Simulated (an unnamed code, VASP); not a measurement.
# YPO4 in two plane-wave programs

Aim: how closely do two programs agree when they are given the same cell, functional and k mesh? Of the first pair: The structure shown is the start of the unnamed-code relaxation below; VASP solves that cell, so the two are compared at the walk's first step.

Main program and level: unnamed code; plane waves, with VASP 6.6.1 beside it; PBE0 form with 29.9 % exact exchange.

## Step 1: Set-up

The cell holds 48 atoms: 8 Y, 8 P and 32 O. Cell: a = 9.138 Å, b = 9.138 Å, c = 9.746 Å, α = 57.8°, β = 57.8°, γ = 64.5°. It derives from YPO4 (YPO4 (I4_1/amd)). Nearest the centre at fractional (0.796, 0.296, 0.204): P12 at 0.95 Å, O28 at 1.21 Å, O23 at 1.21 Å, Y7 at 2.05 Å, O44 at 2.27 Å, O37 at 2.27 Å, O20 at 2.70 Å, O31 at 2.70 Å.

## Step 2: unnamed code: relaxation, PBE0 form with 29.9 % exact exchange

The unnamed code runs on its default PAW (the set named soft_2) files.

The two programs are compared at the cell with which this relaxation starts, whose forces are those of its first step.

File input.yaml:

```yaml
crystal:
  lattice:
    - [0.0, 6.89167275, 6.00136915]
    - [6.89167275, 0.0, 6.00136915]
    - [6.89167275, 6.89167275, 0.0]
  atoms:
    - { symbol: "Y", position: [0.0, 0.0, 0.0] }
    - { symbol: "Y", position: [0.25, 0.25, 0.25] }
    - { symbol: "Y", position: [0.5, 0.5, 0.5] }
    - { symbol: "Y", position: [0.75, 0.75, 0.75] }
    - { symbol: "Y", position: [0.125, 0.625, 0.875] }
    - { symbol: "Y", position: [0.375, 0.875, 0.125] }
    - { symbol: "Y", position: [0.625, 0.125, 0.375] }
    - { symbol: "Y", position: [0.875, 0.375, 0.625] }
    - { symbol: P, position: [0.125, 0.625, 0.375] }
    - { symbol: P, position: [0.375, 0.875, 0.625] }
    - { symbol: P, position: [0.625, 0.125, 0.875] }
    - { symbol: P, position: [0.875, 0.375, 0.125] }
    - { symbol: P, position: [0.0, 0.0, 0.5] }
    - { symbol: P, position: [0.25, 0.25, 0.75] }
    - { symbol: P, position: [0.5, 0.5, 0.0] }
    - { symbol: P, position: [0.75, 0.75, 0.25] }
    - { symbol: O, position: [0.081668, 0.257084, 0.742916] }
    - { symbol: O, position: [0.331668, 0.507084, 0.992916] }
    - { symbol: O, position: [0.581668, 0.757084, 0.242916] }
    - { symbol: O, position: [0.831668, 0.007084, 0.492916] }
    - { symbol: O, position: [0.206668, 0.882084, 0.793332] }
    - { symbol: O, position: [0.456668, 0.132084, 0.043332] }
    - { symbol: O, position: [0.706668, 0.382084, 0.293332] }
    - { symbol: O, position: [0.956668, 0.632084, 0.543332] }
    - { symbol: O, position: [0.132084, 0.456668, 0.367916] }
    - { symbol: O, position: [0.382084, 0.706668, 0.617916] }
    - { symbol: O, position: [0.632084, 0.956668, 0.867916] }
    - { symbol: O, position: [0.882084, 0.206668, 0.117916] }
    - { symbol: O, position: [0.007084, 0.831668, 0.668332] }
    - { symbol: O, position: [0.257084, 0.081668, 0.918332] }
    - { symbol: O, position: [0.507084, 0.331668, 0.168332] }
    - { symbol: O, position: [0.757084, 0.581668, 0.418332] }
    - { symbol: O, position: [0.168332, 0.992916, 0.331668] }
    - { symbol: O, position: [0.418332, 0.242916, 0.581668] }
    - { symbol: O, position: [0.668332, 0.492916, 0.831668] }
    - { symbol: O, position: [0.918332, 0.742916, 0.081668] }
    - { symbol: O, position: [0.043332, 0.367916, 0.132084] }
    - { symbol: O, position: [0.293332, 0.617916, 0.382084] }
    - { symbol: O, position: [0.543332, 0.867916, 0.632084] }
    - { symbol: O, position: [0.793332, 0.117916, 0.882084] }
    - { symbol: O, position: [0.117916, 0.793332, 0.206668] }
    - { symbol: O, position: [0.367916, 0.043332, 0.456668] }
    - { symbol: O, position: [0.617916, 0.293332, 0.706668] }
    - { symbol: O, position: [0.867916, 0.543332, 0.956668] }
    - { symbol: O, position: [0.242916, 0.418332, 0.757084] }
    - { symbol: O, position: [0.492916, 0.668332, 0.007084] }
    - { symbol: O, position: [0.742916, 0.918332, 0.257084] }
    - { symbol: O, position: [0.992916, 0.168332, 0.507084] }
  host:
    repeats: [1, 1, 1]
    atoms:
      - { symbol: "Y", position: [0.0, 0.0, 0.0] }
      - { symbol: "Y", position: [0.25, 0.25, 0.25] }
      # ... 46 more atoms of the perfect host
basis:
  ecutwfc: 420
  xc_grid: 2
hamiltonian:
  xc: { preset: pbe0, exx: 0.299 }
kpoints:
  mp_grid: { grid: [1, 1, 1] }
scf:
  occupations: { method: fixed }
  max_iter: 60
output:
  forces: true
  charged_corrections:
    epsilon: [3.21, 3.21, 3.63]
    static_epsilon: [8.66, 8.66, 9.87]
    defect_position: [0.795527, 0.295527, 0.204473]
relax:
  f_tol: 0.03
  max_steps: 45
  escape_saddle: false
checkpoint:
  write: "../q0_ideal.hrelax.run"
  compress: false
  write_wavefunctions: true
  write_every: 100000
```

Started as:

```console
$ dft run input.yaml --threads 8 --pin off --max-ram 17899MiB --backend cpu --events-out ev --progress --plain --runs-dir out
```

Numbers of over 12 decimals in the logs are rounded to 6 here.

Output:

```text
Engine: dft, aarch64-unknown-linux-gnu
Pseudopotentials: kind: paw
Pseudopotential: Y, paw, valence charge 11, recommended cutoff 420 eV (normal), Y.paw
Pseudopotential: P, paw, valence charge 5, recommended cutoff 420 eV (normal), P.paw
Pseudopotential: O, paw, valence charge 6, recommended cutoff 420 eV (normal), O.paw
Functional definition: unnamed
  parameter a_1 = 0.299
  exchange = (1 - a_1)*pbe_x + a_1*exact_x
  correlation = pbe_c
davidson cushion auto → on  (no smearing: the cushion is to keep the highest requested band from converging to the state above it; pin scf.eigensolver.cushion to override)
Crystal: 48 atoms, lattice volume = 570.072 Å³
Basis set: ecut = 420 eV, 11153 PW (Γ), exchange–correlation on 128×128×144 points (8 copies of the dense FFT grid, shifted against one another)
Bands: 208, of which v1, the nominal top of the filled ones, is band 160 counted from 1 (159 counted from 0)
Symmetry: 64 space group operations
Space group: I41/amd (ITA 141), of the structure as read, at distance tolerance 8.3e-5 Å
k-points: 1
Non-local potential: Y, projectors of the file, l = 0: 3, l = 1: 2, l = 2: 2, l = 3: 1
Non-local potential: P, projectors of the file, l = 0: 2, l = 1: 2, l = 2: 2
Non-local potential: O, projectors of the file, l = 0: 2, l = 1: 2, l = 2: 1
PAW form: soft (Blöchl's): semilocal exchange-correlation on the pseudo side does not see the compensation charge
PAW frozen core: Y, regenerated for the run's functional, and the local potential with it (the file was generated under x = pbe(κ = 0.804, μ = 0.219515), c = pbe(β = 0.066725))
PAW frozen core: P, regenerated for the run's functional, and the local potential with it (the file was generated under x = pbe(κ = 0.804, μ = 0.219515), c = pbe(β = 0.066725))
PAW frozen core: O, regenerated for the run's functional, and the local potential with it (the file was generated under x = pbe(κ = 0.804, μ = 0.219515), c = pbe(β = 0.066725))
PAW one-centre angular grid: Y, 590 points (default); XC on 64 Gauss nodes
PAW one-centre angular grid: P, 110 points (default); XC on 64 Gauss nodes
PAW one-centre angular grid: O, 110 points (default); XC on 64 Gauss nodes
Initial density: superposition of atomic densities (neutral atoms: chi_scale 0, normalization atom), corrected by the library's trained network
Initial wavefunctions: pseudopotential atomic-orbital guess
Functional: x = pbe(κ = 0.804, μ = 0.219515), c = pbe(β = 0.066725), warm-up for x = 0.701 pbe(κ = 0.804, μ = 0.219515) + 0.299 exact, c = pbe(β = 0.066725)
SCF iter   1: F=—  HF=-55058.584808 eV  |F-HF|=—  |Δ(HF+E_count)|=         —  Δρ=1.84e-3  dr2=7.40e-3  ethr=1.77e-3  ⟨swp⟩=10.0  Hψ=999  notcnv=0
preconditioner: auto → none  [insulator: Δε(μ)=6.206 eV  Ē_g=16.807 eV  n_scr=152 (ndim 8)  ℏωp=27.1 eV  f_vac=0.036]
SCF iter   2: F=—  HF=-55058.603456 eV  |F-HF|=—  |Δ(HF+E_count)|=   1.86e-2  Δρ=9.41e-4  dr2=1.63e-3  ethr=2.31e-6  ⟨swp⟩=5.0  Hψ=836  notcnv=0
SCF iter   3: F=—  HF=-55058.606511 eV  |F-HF|=—  |Δ(HF+E_count)|=   3.05e-3  Δρ=4.40e-4  dr2=3.99e-4  ethr=5.09e-7  ⟨swp⟩=3.0  Hψ=602  notcnv=0
iter 4 solved again at ethr=6.44e-9 eV; its pass at ethr=1.25e-7 eV (dr2=2.06e-5 eV) is discarded
SCF iter   4: F=—  HF=-55058.608420 eV  |F-HF|=—  |Δ(HF+E_count)|=   1.91e-3  Δρ=1.33e-4  dr2=2.08e-5  ethr=6.44e-9  ⟨swp⟩=3.0  Hψ=1060  notcnv=0
SCF iter   5: F=—  HF=-55058.608545 eV  |F-HF|=—  |Δ(HF+E_count)|=   1.25e-4  Δρ=1.99e-5  dr2=8.13e-7  ethr=6.44e-9  ⟨swp⟩=4.0  Hψ=656  notcnv=0
SCF iter   6: F=—  HF=-55058.608547 eV  |F-HF|=—  |Δ(HF+E_count)|=   1.79e-6  Δρ=5.52e-6  dr2=2.36e-7  ethr=2.54e-10  ⟨swp⟩=4.0  Hψ=649  notcnv=0
SCF iter   7: F=-55058.608547 eV  HF=-55058.608547 eV  |F-HF|=4.82e-9  |Δ(HF+E_count)|=   1.94e-8  Δρ=9.69e-7  dr2=2.09e-9  ethr=7.37e-11  ⟨swp⟩=4.0  Hψ=583  notcnv=0
SCF 1 converged in 7 iterations: F = -55058.608547 eV  dr2 = 2.09e-9
  greatest PAW one-centre occupation: 0.994 electrons in one spin orbital (limit 2), on the Y atom at site 7 (counted from 0), in its partial waves of l = 0
Initial density: handed on by an earlier stage of this run
Initial wavefunctions: those handed on with the density
Functional: x = 0.701 pbe(κ = 0.804, μ = 0.219515) + 0.299 exact, c = pbe(β = 0.066725)
Exchange kernel: α = 0.2990, full range, Wigner–Seitz truncation, v(0) = 2383.3960 eV·Å³, q-mesh 1×1×1, nearest image of the exchange supercell L = 9.14 Å, pair-density grid 40×40×40, without the augmentation charges, whose exchange is taken in its separable form (sized by the pseudopotential files, 54×54×54 at the most)
Frozen-core exchange: fock
iter 1 solved again at ethr=1.16e-4 eV; its pass at ethr=1.00e-1 eV (dr2=3.72e-1 eV) is discarded
[...]
E_vxc        = -3749.188663  (∫ρ·V_xc dr)
  E_exx        = -1266.488512  (= α·E_x^exact, valence–valence)
  E_paw        = -32169.001004  (= ΣΔE_a)
  E_vpaw       = -1421.160389  (= ΣTr[D̂ρ^β])
  E_aug_tail   = 0.080259  (compensation charges beyond the density's cutoff)
  E_ewald      = -18318.063376
  E_core_change = -5.157555  (= ΣΔE_core)
  E_smearing   = -0.000000  (= −TS)
  E_closure    = 0.000011  (closes the sum)
  Σ components = -55088.331397   (vs F -55088.331397, Δ=-7.28e-12)
--- Forces (eV/Å), atoms counted from 1 ---
  atom   1  Y     -0.00000000    -0.00000000     0.00000000
  atom   2  Y      0.00000000    -0.00000000    -0.00000000
  atom   3  Y      0.00000000     0.00000000    -0.00000000
  atom   4  Y      0.00000000     0.00000000    -0.00000000
  atom   5  Y      0.00000000     0.00000000    -0.00000000
  atom   6  Y      0.00000000    -0.00000000    -0.00000000
  atom   7  Y     -0.00000000    -0.00000000    -0.00000000
  atom   8  Y     -0.00000000     0.00000000    -0.00000000
  atom   9  P      0.00000000    -0.00000000     0.00000000
  atom  10  P      0.00000000     0.00000000     0.00000000
  atom  11  P     -0.00000000    -0.00000000     0.00000000
  atom  12  P     -0.00000000     0.00000000     0.00000000
  atom  13  P     -0.00000000    -0.00000000    -0.00000000
  atom  14  P     -0.00000000     0.00000000    -0.00000000
  atom  15  P      0.00000000    -0.00000000    -0.00000000
  atom  16  P     -0.00000000     0.00000000    -0.00000000
  atom  17  O      0.00000000    -0.02694139    -0.00472244
  atom  18  O     -0.00000000    -0.02694139    -0.00472244
  atom  19  O     -0.00000000    -0.02694139    -0.00472244
  atom  20  O      0.00000000    -0.02694139    -0.00472244
  atom  21  O      0.02694139    -0.00000000    -0.00472244
  atom  22  O      0.02694139    -0.00000000    -0.00472244
  atom  23  O      0.02694139     0.00000000    -0.00472244
  atom  24  O      0.02694139    -0.00000000    -0.00472244
[...]
atom  41  O      0.00000000    -0.02694139     0.00472244
  atom  42  O      0.00000000    -0.02694139     0.00472244
  atom  43  O     -0.00000000    -0.02694139     0.00472244
  atom  44  O      0.00000000    -0.02694139     0.00472244
  atom  45  O      0.02694139     0.00000000     0.00472244
  atom  46  O      0.02694139    -0.00000000     0.00472244
  atom  47  O      0.02694139     0.00000000     0.00472244
  atom  48  O      0.02694139     0.00000000     0.00472244
  max |Σ_I F_I| component: 2.07e-25 eV/Å
--- Band table (eV) ---
  k-point 0: bands = [... 156 lower, 4.3504, 4.3504, 4.3504, 4.8272, 14.2199, 14.2199, 14.2199, 14.2199, ... 25 higher]
  guard bands above this table: 19 of the run's 208 bands. The solve was not asked for them (output.publish_guard_bands: true or output.eigenvalues: true publishes all)
--- Relaxed structure (4 steps of the walk, 4 accepted, 0 SCFs on fresh bases) ---
  F+E_penalty+E_count = -55088.33139711 eV   max|allowed force component| = 2.694e-2 eV/Å
  atoms:
    - { symbol: Y, position: [0, 0, 0] }
    - { symbol: Y, position: [0.25, 0.25, 0.25] }
    - { symbol: Y, position: [0.5, 0.5, 0.5] }
    - { symbol: Y, position: [0.75, 0.75, 0.750000] }
    - { symbol: Y, position: [0.125000, 0.625000, 0.875] }
    - { symbol: Y, position: [0.375, 0.875, 0.125] }
    - { symbol: Y, position: [0.625, 0.125000, 0.375000] }
    - { symbol: Y, position: [0.875000, 0.375000, 0.625] }
    - { symbol: P, position: [0.125000, 0.625, 0.375000] }
    - { symbol: P, position: [0.375000, 0.875000, 0.625] }
    - { symbol: P, position: [0.625000, 0.125000, 0.875] }
    - { symbol: P, position: [0.875, 0.375, 0.125] }
    - { symbol: P, position: [0, 0, 0.5] }
    - { symbol: P, position: [0.25, 0.25, 0.75] }
    - { symbol: P, position: [0.5, 0.5, 0.0] }
    - { symbol: P, position: [0.75, 0.75, 0.25] }
    - { symbol: O, position: [0.083245, 0.257076, 0.742924] }
    - { symbol: O, position: [0.333245, 0.507076, 0.992924] }
    - { symbol: O, position: [0.583245, 0.757076, 0.242924] }
    - { symbol: O, position: [0.833245, 0.00707575, 0.492924] }
    - { symbol: O, position: [0.208245, 0.882076, 0.791755] }
    - { symbol: O, position: [0.458245, 0.132076, 0.041755] }
    - { symbol: O, position: [0.708245, 0.382076, 0.291755] }
    - { symbol: O, position: [0.958245, 0.632076, 0.541755] }
    - { symbol: O, position: [0.132076, 0.458245, 0.367924] }
    - { symbol: O, position: [0.382076, 0.708245, 0.617924] }
    - { symbol: O, position: [0.632076, 0.958245, 0.867924] }
    - { symbol: O, position: [0.882076, 0.208245, 0.117924] }
    - { symbol: O, position: [0.00707575, 0.833245, 0.666755] }
    - { symbol: O, position: [0.257076, 0.083245, 0.916755] }
    - { symbol: O, position: [0.507076, 0.333245, 0.166755] }
    - { symbol: O, position: [0.757076, 0.583245, 0.416755] }
    - { symbol: O, position: [0.166755, 0.992924, 0.333245] }
    - { symbol: O, position: [0.416755, 0.242924, 0.583245] }
    - { symbol: O, position: [0.666755, 0.492924, 0.833245] }
    - { symbol: O, position: [0.916755, 0.742924, 0.083245] }
    - { symbol: O, position: [0.041755, 0.367924, 0.132076] }
    - { symbol: O, position: [0.291755, 0.617924, 0.382076] }
    - { symbol: O, position: [0.541755, 0.867924, 0.632076] }
    - { symbol: O, position: [0.791755, 0.117924, 0.882076] }
    - { symbol: O, position: [0.117924, 0.791755, 0.208245] }
    - { symbol: O, position: [0.367924, 0.041755, 0.458245] }
    - { symbol: O, position: [0.617924, 0.291755, 0.708245] }
    - { symbol: O, position: [0.867924, 0.541755, 0.958245] }
    - { symbol: O, position: [0.242924, 0.416755, 0.757076] }
    - { symbol: O, position: [0.492924, 0.666755, 0.00707575] }
    - { symbol: O, position: [0.742924, 0.916755, 0.257076] }
    - { symbol: O, position: [0.992924, 0.166755, 0.507076] }
```

Wall time 64 s (8 threads of Arm Neoverse V1, shared host); peak memory 1.2 GiB.

In the SCF lines HF is the Harris–Foulkes energy and dr2 the Hartree energy of the density residual, in eV; the loop may stop once dr2 is under the threshold and the program's other checks hold. Hψ counts applications of the Hamiltonian.

(Part 1 of 2 ends here.)

[Lines on the potential files, build, host, timing and source positions are cut from VASP's logs without a mark.]

[Logs are printed without paths, hosts, clocks, repeated set-up lines and the standing remarks that a program may print on its own settings, such as how far it seeks lower states.]

[Hosts, paths, dates, database ids (printed as entryN), source tags and the programs' standing remarks are cut or masked in the printed files.]

[VASP runs that did not converge can be left out without a line of their own.]
